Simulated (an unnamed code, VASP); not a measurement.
# AlN: VASP beside the unnamed code, part 2 of 2

Aim: how closely do two programs agree when they are given the same cell, functional and k mesh?  The cell comes out of the VASP series on this material, whose earlier steps may have relaxed, scaled or displaced it; both programs get it as it stands.

VASP 6.6.1 and the unnamed code.

So far: Set-up; VASP: relaxation of cell and atoms, HSE06.

### Step 3. The unnamed code: relaxation of cell and atoms, HSE06

Level of this step: the unnamed code beside VASP: Kohn-Sham DFT, plane waves, HSE06 (unnamed code).

The unnamed code runs on its default PAW (the set named soft_2) files.

The same cell, functional, mesh and smearing now go to the unnamed code, which takes its cutoff from its data sets.

input.yaml reads:

```yaml
crystal:
  lattice:
    - [3.10358751, 0.0, 0.0]
    - [-1.5517937551, 2.6877856266, 0.0]
    - [0.0, 0.0, 4.9683428411]
  atoms:
    - { symbol: Al, position: [0.6666666667, 0.3333333333, 0.5015173853] }
    - { symbol: Al, position: [0.3333333333, 0.6666666667, 0.0015173853] }
    - { symbol: "N", position: [0.6666666667, 0.3333333333, 0.8834826147] }
    - { symbol: "N", position: [0.3333333333, 0.6666666667, 0.3834826147] }
hamiltonian:
  xc: { exchange: pbe, correlation: pbe, exx: { coeff: 0.25, omega: 0.2 } }
  pseudopotentials: { kind: paw }
kpoints:
  mp_grid: { grid: [5, 5, 3] }
scf:
  occupations: { method: gaussian, width: 0.03 }
relax:
  f_tol: 0.01
  max_steps: 60
  cell: { stress_tol: 0.05 }
output:
  forces: true
  stress: true
```

Started as:

```
$ dft run input.yaml --threads 4 --pin off --max-ram 9216MiB --backend cpu --events-out ev --progress --plain --runs-dir out
```

Numbers of over 12 decimals in the logs are rounded to 6 here.

What it wrote:

```text
Engine: dft, aarch64-unknown-linux-gnu
Pseudopotentials: kind: paw
Pseudopotential: Al, paw, valence charge 3, recommended cutoff 420 eV (normal), Al.paw
Pseudopotential: N, paw, valence charge 5, recommended cutoff 420 eV (normal), N.paw
Functional definition: unnamed
  parameter a_1 = 0.25
  parameter omega_1 = 0.2/angstrom
  exchange = pbe_x + (-a_1)*pbe_x_sr(omega_1) + a_1*exact_x_sr(omega_1)
  correlation = pbe_c
Crystal: 4 atoms, lattice volume = 41.445 Å³
Basis set: ecut = 420 eV, 809 PW (Γ), exchange–correlation on 48×48×72 points (8 copies of the dense FFT grid, shifted against one another)
Bands: 12, of which v1, the nominal top of the filled ones, is band 8 counted from 1 (7 counted from 0)
Symmetry: 12 space group operations
Space group: P63mc (ITA 186), of the structure as read, at distance tolerance 3.5e-5 Å
k-points: 10 of 75 (time reversal used)
Non-local potential: Al, projectors of the file, l = 0: 2, l = 1: 2, l = 2: 1
Non-local potential: N, projectors of the file, l = 0: 2, l = 1: 2, l = 2: 1
PAW form: soft (Blöchl's): semilocal exchange-correlation on the pseudo side does not see the compensation charge
PAW frozen core: Al, regenerated for the run's functional, and the local potential with it (the file was generated under x = pbe(κ = 0.804, μ = 0.219515), c = pbe(β = 0.066725))
PAW frozen core: N, regenerated for the run's functional, and the local potential with it (the file was generated under x = pbe(κ = 0.804, μ = 0.219515), c = pbe(β = 0.066725))
PAW one-centre angular grid: Al, 110 points (default); XC on 64 Gauss nodes
PAW one-centre angular grid: N, 110 points (default); XC on 64 Gauss nodes
Initial density: superposition of atomic densities (neutral atoms: chi_scale 0, normalization atom), corrected by the library's trained network
Initial wavefunctions: pseudopotential atomic-orbital guess
Functional: x = pbe(κ = 0.804, μ = 0.219515), c = pbe(β = 0.066725), warm-up for x = pbe(κ = 0.804, μ = 0.219515) + 0.25 (exact − pbe) at short range (hse, ω = 0.2 Å⁻¹), c = pbe(β = 0.066725)
SCF iter   1: F=—  HF=-1848.469231 eV  |F-HF|=—  |Δ(HF+E_count)|=         —  Δρ=9.14e-4  dr2=1.60e-4  ethr=1.77e-3  ⟨swp⟩=8.9  Hψ=681  notcnv=0
preconditioner: auto → none  [insulator: Δε(μ)=4.257 eV  Ē_g=13.198 eV  σ=0.030 eV  W_gap=1.00  n_scr=2 (ndim 8)  ℏωp=23.1 eV  f_vac=0.000  D(μ)=0.00/eV (n_scr^D=0)]
SCF iter   2: F=—  HF=-1848.469808 eV  |F-HF|=—  |Δ(HF+E_count)|=   5.77e-4  Δρ=4.49e-4  dr2=3.18e-5  ethr=1.00e-6  ⟨swp⟩=4.5  Hψ=432  notcnv=0  defer=1
SCF iter   3: F=—  HF=-1848.469865 eV  |F-HF|=—  |Δ(HF+E_count)|=   5.64e-5  Δρ=1.83e-4  dr2=3.73e-6  ethr=1.99e-7  ⟨swp⟩=2.3  Hψ=205  notcnv=0
SCF iter   4: F=—  HF=-1848.469882 eV  |F-HF|=—  |Δ(HF+E_count)|=   1.71e-5  Δρ=4.13e-5  dr2=5.40e-7  ethr=2.33e-8  ⟨swp⟩=3.7  Hψ=288  notcnv=0
iter 5 solved again at ethr=4.15e-11 eV; its pass at ethr=3.38e-9 eV (dr2=6.64e-9 eV) is discarded
SCF iter   5: F=—  HF=-1848.469882 eV  |F-HF|=—  |Δ(HF+E_count)|=   3.00e-8  Δρ=6.03e-6  dr2=6.87e-9  ethr=4.15e-11  ⟨swp⟩=4.2  Hψ=542  notcnv=0
SCF iter   6: F=—  HF=-1848.469882 eV  |F-HF|=—  |Δ(HF+E_count)|=  5.73e-10  Δρ=3.29e-6  dr2=1.93e-9  ethr=4.15e-11  ⟨swp⟩=2.0  Hψ=200  notcnv=0
SCF iter   7: F=—  HF=-1848.469882 eV  |F-HF|=—  |Δ(HF+E_count)|=  1.82e-11  Δρ=6.56e-7  dr2=1.66e-10  ethr=1.21e-11  ⟨swp⟩=2.0  Hψ=200  notcnv=0
SCF iter   8: F=-1848.469882 eV  HF=-1848.469882 eV  |F-HF|=1.11e-11  |Δ(HF+E_count)|=  2.86e-11  Δρ=1.98e-7  dr2=1.50e-11  ethr=1.04e-12  ⟨swp⟩=3.4  Hψ=269  notcnv=0
SCF 1 converged in 8 iterations: F = -1848.469882 eV  dr2 = 1.50e-11
  greatest PAW one-centre occupation: 0.788 electrons in one spin orbital (limit 2), on the N atom at site 2 (counted from 0), in its partial waves of l = 0
Initial density: handed on by an earlier stage of this run
Initial wavefunctions: those handed on with the density
Functional: x = pbe(κ = 0.804, μ = 0.219515) + 0.25 (exact − pbe) at short range (hse, ω = 0.2 Å⁻¹), c = pbe(β = 0.066725)
Exchange kernel: α = 0.2500, screened, ω = 0.2000 Å⁻¹, Wigner–Seitz truncation, v(0) = 1102.7125 eV·Å³, q-mesh 5×5×3, nearest image of the exchange supercell L = 14.91 Å, pair-density grid 15×15×24, without the augmentation charges, whose exchange is taken in its separable form by FFT convolution over the k-point mesh (sized by the pseudopotential files, 18×18×36 at the most), smooth part of the exact exchange by density-matrix convolution
Frozen-core exchange: fock
iter 1 solved again at ethr=3.71e-5 eV; its pass at ethr=1.00e-1 eV (dr2=5.94e-3 eV) is discarded
SCF iter   1: F=—  HF=-1849.423931 eV  |F-HF|=—  |Δ(HF+E_count)|=         —  Δρ=6.25e-3  dr2=7.59e-3  ethr=3.71e-5  ⟨swp⟩=5.5  Hψ=691  notcnv=0
preconditioner: auto → none  [insulator: Δε(μ)=5.604 eV  Ē_g=15.225 eV  σ=0.030 eV  W_gap=1.00  n_scr=2 (ndim 8)  ℏωp=23.1 eV  f_vac=0.000  D(μ)=0.00/eV (n_scr^D=0)]
SCF iter   2: F=—  HF=-1849.421179 eV  |F-HF|=—  |Δ(HF+E_count)|=   2.75e-3  Δρ=2.84e-3  dr2=2.17e-3  ethr=3.71e-5  ⟨swp⟩=2.0  Hψ=227  notcnv=0
SCF iter   3: F=—  HF=-1849.420505 eV  |F-HF|=—  |Δ(HF+E_count)|=   6.74e-4  Δρ=7.15e-5  dr2=4.88e-4  ethr=9.22e-6  ⟨swp⟩=2.0  Hψ=213  notcnv=0
[...]
Residual-converged pass: ⟨swp⟩=3.0  Hψ=279  notcnv=0  max |occ|·‖R‖ = 1.3e-7 eV (tolerance 1.3e-7 eV)  dr2=2.80e-12  dr2_onsite=6.87e-14  max |Δocc| = 0.0e0
hybrid outer 2: dexx = +8.997e-8 eV, tail = 1.51e-9 eV, Δε = 1.63e-3 eV (about 2.67e-5 eV left of the loop's levels), ΔF = 3.48e-4 eV/Å (tail 8.24e-5)
Exchange kernel: α = 0.2500, screened, ω = 0.2000 Å⁻¹, Wigner–Seitz truncation, v(0) = 1102.7125 eV·Å³, q-mesh 5×5×3, nearest image of the exchange supercell L = 14.91 Å, pair-density grid 15×15×24, without the augmentation charges, whose exchange is taken in its separable form by FFT convolution over the k-point mesh (sized by the pseudopotential files, 18×18×36 at the most), smooth part of the exact exchange by density-matrix convolution
Frozen-core exchange: fock
SCF iter   1: F=—  HF=-1849.425636 eV  |F-HF|=—  |Δ(HF+E_count)|=         —  Δρ=1.44e-6  dr2=5.34e-10  ethr=4.73e-11  ⟨swp⟩=9.7  Hψ=475  notcnv=0
preconditioner: auto → none  [insulator: Δε(μ)=5.653 eV  Ē_g=15.237 eV  σ=0.030 eV  W_gap=1.00  n_scr=2 (ndim 8)  ℏωp=23.1 eV  f_vac=0.000  D(μ)=0.00/eV (n_scr^D=0)]
SCF iter   2: F=-1849.425636 eV  HF=-1849.425636 eV  |F-HF|=2.73e-12  |Δ(HF+E_count)|=  1.83e-10  Δρ=2.58e-7  dr2=1.08e-11  ethr=3.26e-12  ⟨swp⟩=3.0  Hψ=265  notcnv=0
SCF 4 converged in 2 iterations: F = -1849.425636 eV  dr2 = 1.08e-11
  Residual-converged pass: ⟨swp⟩=3.0  Hψ=280  notcnv=0  max |occ|·‖R‖ = 1.2e-7 eV (tolerance 1.3e-7 eV)  dr2=1.17e-11  dr2_onsite=7.64e-12  max |Δocc| = 0.0e0
hybrid outer 3: dexx = +2.730e-11 eV, tail = 3.75e-11 eV, Δε = 4.30e-6 eV (about 7.43e-7 eV left of the loop's levels), ΔF = 2.48e-7 eV/Å (tail 1.41e-5)
relax step   1: F+E_penalty+E_count = -1849.42563634 eV  Δ(F+E_penalty+E_count) = +0.000e0 eV  max|allowed force component| = 1.999e-3 eV/Å  Δτ_max = 0.0000 Å  P = +0.185 GPa  Ω = 41.445 Å³  (22 SCF iters, accepted)
[...]
relax step   2: F+E_penalty+E_count = -1849.42562328 eV  Δ(F+E_penalty+E_count) = +1.306e-5 eV  max|allowed force component| = 1.083e-3 eV/Å  Δτ_max = 0.0003 Å  P = +0.086 GPa  Ω = 41.462 Å³  energy of the carried Pulay correction = -4.276e-5 eV  (10 SCF iters, accepted)
[...]
relax step   3: F+E_penalty+E_count = -1849.42558943 eV  Δ(F+E_penalty+E_count) = +3.385e-5 eV  max|allowed force component| = 1.080e-4 eV/Å  Δτ_max = 0.0001 Å  P = +0.001 GPa  Ω = 41.478 Å³  energy of the carried Pulay correction = -8.172e-5 eV  (9 SCF iters, accepted)
[...]
relax step   4: F+E_penalty+E_count = -1849.42565298 eV  Δ(F+E_penalty+E_count) = -6.354e-5 eV  max|allowed force component| = 1.277e-5 eV/Å  Δτ_max = 0.0000 Å  P = +0.004 GPa  Ω = 41.478 Å³  stress off target by 4.01e-3 GPa  SCF on the basis re-selected at this cell (its energy is not comparable with the rows above)  (7 SCF iters)
basis re-selected at this cell: Δ(F+E_penalty+E_count) = -6.354e-5 eV, ΔP = +0.002 GPa vs the last step (what re-selecting the basis moved, of the pressure what is left beyond the Pulay correction that the steps carried, after the strain that the cell walked since its last selection, with what the two solves' SCF thresholds leave and, on support functions, any second-order correction that the steps lacked; it is no m [...]
hybrid SCF converged: 2 outer / 7 inner (+0 warm-up), last move |dexx| = 4.83e-13 eV, tail = 3.34e-13 eV
Stability not checked: this state was not tested for a lower state beside it, because the functional holds exact exchange (a hybrid, or Hartree-Fock), whose exchange loop this test does not read (fock_operator; see scf.lower_state_search)
Free energy (F): -1849.425653 eV
Frozen-core exchange: fock
Harris-Foulkes:  -1849.425653 eV  (|F-HF|=1.14e-12)
Internal energy: -1849.425653 eV  (E = F + TS)
E sigma→0 (E₀):  -1849.425653 eV
Fermi energy:    9.130334 eV
--- Per-component energies (eV) ---
  E_band       = 8.583273
  E_kinetic    = 320.699935
  E_local      = -446.085005  (includes V_loc(G=0)·N_el)
  E_nonlocal   = 108.537148
  E_hartree    = 155.899742
  E_xc         = -165.120194
  E_vxc        = -173.890551  (∫ρ·V_xc dr)
  E_exx        = -36.170910  (= α·E_x^exact, valence–valence)
  E_paw        = -1193.842899  (= ΣΔE_a)
  E_vpaw       = -40.136112  (= ΣTr[D̂ρ^β])
  E_aug_tail   = 0.000192  (compensation charges beyond the density's cutoff)
  E_ewald      = -593.209558
  E_core_change = -0.134105  (= ΣΔE_core)
  E_smearing   = -0.000000  (= −TS)
  E_closure    = 0.000001  (closes the sum)
  Σ components = -1849.425653   (vs F -1849.425653, Δ=0.00e0)
--- Forces (eV/Å), atoms counted from 1 ---
  atom   1  Al    -0.00000000     0.00000000    -0.00002012
  atom   2  Al     0.00000000    -0.00000000    -0.00002012
  atom   3  N      0.00000000     0.00000000     0.00000542
  atom   4  N     -0.00000000    -0.00000000     0.00000542
  max |Σ_I F_I| component: 2.94e-5 eV/Å
--- Stress (GPa, compression-positive) ---
        0.004006      -0.000000      -0.000000
        0.000000       0.004006      -0.000000
       -0.000000      -0.000000       0.002736
  P = ⅓ Tr σ = 0.0036 GPa (0.036 kbar)
--- Band table (eV; the first three rows and the last of 10) ---
  k-point 0: bands = ["-10.4091", "-8.1112", "-0.2057", "5.3360", "5.3360", "6.0551", "6.0551", "6.3097", "11.9510", "14.5252"]
  k-point 1: bands = ["-9.9631", "-8.8570", "1.2638", "4.2945", "5.5073", "5.5073", "5.8665", "5.8665", "13.4675", "14.6735"]
  k-point 2: bands = ["-9.8808", "-7.8355", "0.4465", "3.3234", "4.2821", "4.7725", "5.9207", "6.0238", "13.6268", "15.7117"]
  k-point 9: bands = ["-7.9147", "-7.6623", "0.5560", "1.0579", "2.5584", "3.5390", "4.7056", "5.3181", "13.6273", "14.9725"]
  guard bands above this table: 2 of the run's 12 bands. The solve was not asked for them (output.publish_guard_bands: true or output.eigenvalues: true publishes all)
--- Relaxed structure (3 steps of the walk, 3 accepted, 1 SCFs on fresh bases) ---
  F+E_penalty+E_count = -1849.42565298 eV   max|allowed force component| = 1.277e-5 eV/Å   (the final SCF, on the basis selected at the relaxed cell)
  cell:  # Å, volume = 41.4778 Å³
    - [3.105187, 5.776464306195514e-11, 0]
    - [-1.552594, 2.689171, 0]
    - [0, 0, 4.967176]
  atoms:
    - { symbol: Al, position: [0.666667, 0.333333, 0.501437] }
    - { symbol: Al, position: [0.333333, 0.666667, 0.00143668] }
    - { symbol: N, position: [0.666667, 0.333333, 0.883563] }
    - { symbol: N, position: [0.333333, 0.666667, 0.383563] }
```

It took 51 s on 4 threads of Arm Neoverse N1, shared host; peak memory 0.59 GiB.

### Step 4. Differences

Known differences besides the PAW data sets themselves: exact exchange at q = 0 is treated differently, which shows on coarse meshes; VASP keeps PBE cores, the unnamed code makes them for the functional; both relaxations stop at a tolerance, which leaves soft axes loose, and VASP keeps its plane-wave basis; the cutoff is 420 eV in the unnamed code and 520 eV in VASP; the unnamed code adds a Pulay correction to the stress that steers its cell, VASP none; VASP takes a coarser grid for exact exchange (PRECFOCK = Fast). Total energies have different zeros and are not compared.

Compared:

| quantity | unnamed code | VASP | difference |
| --- | --- | --- | --- |
| volume (Å³) | 41.48 | 41.44 | +0.08 % |
| edge a after relaxation, in the typed setting (Å) | 3.105 | 3.104 | +0.05 % |
| edge c after relaxation, in the typed setting (Å) | 4.967 | 4.968 | -0.02 % |

The walks stopped with 0.00 GPa left in the unnamed code and 0.03 GPa in VASP; each walk ends within a tolerance, so the volume difference is uncertain by about these residues over the bulk modulus, most in soft cells.

### Step 5. What came out

```json
{
 "difference in volume (relaxation of cell and atoms, HSE06)": "0.080 %"
}
```

The difference in volume is 0.080 % (relaxation of cell and atoms, HSE06), within the 1.2 % picked in this series as the mark of a large difference, as far as the stopping tolerances let one tell. Differences of this kind measure data sets and numerical settings, not the functional's error against experiment.

[Lines on the potential files, build, host, timing and source positions are cut from VASP's logs without a mark.]

[Logs are printed without paths, hosts, clocks, repeated set-up lines and the standing remarks that a program may print on its own settings, such as how far it seeks lower states.]

[Hosts, paths, dates, database ids (printed as entryN), source tags and the programs' standing remarks are cut or masked in the printed files.]
